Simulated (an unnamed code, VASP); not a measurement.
# RbNO3 in two plane-wave programs, part 2 of 2

Wanted: the spread between two codes on one cell, functional and k mesh. The cell is taken from a series of runs on this material, whose earlier steps may have relaxed, scaled, displaced or heated it; both programs get it as it stands.

VASP 6.6.1 and the unnamed code.

So far: Set-up; the unnamed code: relaxation of cell and atoms, PBEsol; VASP: relaxation of cell and atoms, PBEsol.

**3. VASP: relaxation of cell and atoms, PBEsol (continued)**

Level of this step: VASP Kohn-Sham DFT of a periodic cell, PBEsol, VASP PAW PBE potentials, recommended; plane waves and PAW (Rb_sv, N, O) (VASP).

Numbers of over 12 decimals in the logs are rounded to 6 here.

Parts of OUTCAR (step 3):

```text
 ion  position               nearest neighbor table
   1  0.500  0.500  0.500-   3 2.89   4 2.89   4 2.89   3 2.89   5 2.89   5 2.89   2 3.74   2 3.74
                             2 3.74   2 3.74   2 3.74   2 3.74
   2  0.000  0.000  0.000-   3 1.26   4 1.26   5 1.26   1 3.74   1 3.74   1 3.74   1 3.74   1 3.74
                             1 3.74
   3  0.000  0.781  0.219-   2 1.26   1 2.89   1 2.89
   4  0.219  0.000  0.781-   2 1.26   1 2.89   1 2.89
   5  0.781  0.219  0.000-   2 1.26   1 2.89   1 2.89

----------------------------------------------------------------------------------------

  volume of cell :      98.5558

  direct lattice vectors                    reciprocal lattice vectors
     2.868878990  1.656348057  3.456744826     0.174284103  0.100622974  0.096429835
    -2.868878990  1.656348057  3.456744826    -0.174284103  0.100622974  0.096429835
     0.000000000 -3.312696114  3.456744826     0.000000000 -0.201245947  0.096429835

 Following reciprocal coordinates:
            Coordinates               Weight
  0.000000  0.000000  0.000000      1.000000
  0.166667  0.000000 -0.000000      6.000000
  0.333333  0.000000  0.000000      6.000000
  0.500000  0.000000  0.000000      3.000000
  0.166667  0.166667 -0.000000      6.000000
  0.333333  0.166667  0.000000     12.000000
  0.500000  0.166667  0.000000     12.000000
 -0.333333  0.166667 -0.000000     12.000000
 -0.166667  0.166667  0.000000      6.000000
  0.333333  0.333333  0.000000      6.000000
  0.500000  0.333333  0.000000     12.000000
 -0.333333  0.333333  0.000000      6.000000
  0.500000  0.500000  0.000000      3.000000
  0.166667  0.166667  0.166667      2.000000
  0.333333  0.166667  0.166667      6.000000
[...]
1     -27.0806      2.00000
      2     -25.8635      2.00000
      3     -21.5194      2.00000
      4     -21.5044      2.00000
      5     -11.1576      2.00000
      6     -10.2068      2.00000
      7     -10.1039      2.00000
      8      -9.7610      2.00000
      9      -9.1760      2.00000
     10      -8.4990      2.00000
     11      -8.3369      2.00000
     12      -3.5653      2.00000
     13      -3.5155      2.00000
     14      -3.2991      2.00000
     15      -3.1049      2.00000
     16      -1.6247      2.00000
     17       1.8392      0.00000
     18       4.4906      0.00000
     19       6.1963      0.00000
     20       6.7097      0.00000

 k-point    16 :       0.5000    0.1667    0.1667
  band No.  band energies     occupation
      1     -27.0727      2.00000
      2     -25.8721      2.00000
      3     -21.5169      2.00000
      4     -21.5075      2.00000
      5     -11.2216      2.00000
      6     -10.2104      2.00000
      7     -10.0974      2.00000
      8      -9.6933      2.00000
      9      -9.2068      2.00000
     10      -8.4455      2.00000
     11      -8.3348      2.00000
     12      -3.6451      2.00000
     13      -3.5204      2.00000
     14      -3.3030      2.00000
     15      -3.0965      2.00000
     16      -1.6358      2.00000
     17       1.8794      0.00000
     18       5.3302      0.00000
     19       5.7865      0.00000
     20       6.5119      0.00000

 k-point    17 :      -0.3333    0.1667    0.1667
  band No.  band energies     occupation
      1     -27.0723      2.00000
      2     -25.8751      2.00000
      3     -21.5126      2.00000
      4     -21.5093      2.00000
      5     -11.1827      2.00000
      6     -10.2304      2.00000
      7     -10.0807      2.00000
      8      -9.6897      2.00000
      9      -9.1423      2.00000
     10      -8.5842      2.00000
     11      -8.2809      2.00000
     12      -3.7332      2.00000
     13      -3.4749      2.00000
     14      -3.3078      2.00000
     15      -3.1306      2.00000
     16      -1.6232      2.00000
     17       1.9762      0.00000
     18       5.0630      0.00000
     19       6.0984      0.00000
     20       6.3570      0.00000

 k-point    18 :      -0.1667    0.1667    0.1667
  band No.  band energies     occupation
      1     -27.0796      2.00000
      2     -25.8695      2.00000
      3     -21.5122      2.00000
      4     -21.5068      2.00000
      5     -11.0841      2.00000
      6     -10.2016      2.00000
      7     -10.0625      2.00000
      8      -9.7838      2.00000
      9      -9.1198      2.00000
     10      -8.6100      2.00000
     11      -8.3446      2.00000
     12      -3.6790      2.00000
     13      -3.4420      2.00000
     14      -3.3200      2.00000
     15      -3.2167      2.00000
     16      -1.5913      2.00000
     17       2.0691      0.00000
     18       4.2529      0.00000
     19       6.1525      0.00000
     20       6.4168      0.00000

 [... further k-points ...]

------------------------ aborting loop because EDIFF is reached ----------------------------------------

  FORCE on cell =-STRESS in cart. coord.  units (eV):
  Direction    XX          YY          ZZ          XY          YZ          ZX
  --------------------------------------------------------------------------------------
  augment    19.25317    19.25317    20.24878     0.00000    -0.00000     0.00000
  -------------------------------------------------------------------------------------
  Total       -0.0032450     -0.0032450      0.0020946      0.0000000     -0.0000000      0.0000000
  in kB       -0.0533233     -0.0533233      0.0344199      0.0000000     -0.0000000      0.0000000
  external PRESSURE =      -0.0240755 kB  Pullay stress =       0.0000000 kB

 VOLUME and BASIS-vectors are now :
 -----------------------------------------------------------------------------
  energy-cutoff  :      600.00
  volume of cell :       97.50
      direct lattice vectors                 reciprocal lattice vectors
     2.860173032  1.651321670  3.440604272     0.174814598  0.100929255  0.096882206
    -2.860173032  1.651321670  3.440604272    -0.174814598  0.100929255  0.096882206
     0.000000000 -3.302643340  3.440604272     0.000000000 -0.201858511  0.096882206

 POSITION                                       TOTAL-FORCE (eV/Angst)
 -----------------------------------------------------------------------------------
      0.00000     -0.00000      5.16091         0.000000     -0.000000     -0.000000
      0.00000      0.00000      0.00000         0.000000     -0.000000     -0.000000
     -2.22879      0.55774      3.44060        -0.000177      0.000306      0.000000
      0.63138     -2.20906      3.44060        -0.000177     -0.000306     -0.000000
      1.59741      1.65132      3.44060         0.000353      0.000000      0.000000
 -----------------------------------------------------------------------------------
    total drift:                                0.000000     -0.000000      0.000000

  FREE ENERGIE OF THE ION-ELECTRON SYSTEM (eV)
  ---------------------------------------------------
  free  energy   TOTEN  =       -30.4918956794 eV

  energy  without entropy=      -30.4918956794  energy(sigma->0) =      -30.49189568

 reached required accuracy - stopping structural energy minimisation

[... 6 further parts left out ...]
```

**4. Comparison**

Known differences besides the potentials themselves: fixed occupations in the unnamed code, narrow Gaussian smearing in VASP; the cutoff is 1142.88 eV in the unnamed code and 600 eV in VASP; the unnamed code adds a Pulay correction to the stress that steers its cell, VASP none. Total energies have different zeros and are not compared.

The two programs side by side:

| quantity | unnamed code | VASP | difference |
| --- | --- | --- | --- |
| volume (Å³) | 98.67 | 97.50 | +1.20 % |
| edge a after relaxation, in the typed setting (Å) | 4.793 | 4.769 | +0.49 % |

**5. What came out**

```
difference in volume (relaxation of cell and atoms, PBEsol) : 1.2 %
```

In words: The difference in volume is 1.2 % (relaxation of cell and atoms, PBEsol), at about the 1.2 % picked in this series as the mark of a large difference, as far as the stopping tolerances let one tell. How closely two codes agree says nothing of how well the functional describes the real material.

[Lines on the potential files, build, host, timing and source positions are cut from VASP's logs without a mark.]

[Logs are printed without paths, hosts, clocks, repeated set-up lines and the standing remarks that a program may print on its own settings, such as how far it seeks lower states.]

[Hosts, paths, dates, database ids (printed as entryN), source tags and the programs' standing remarks are cut or masked in the printed files.]

[VASP runs that did not converge can be left out without a line of their own.]
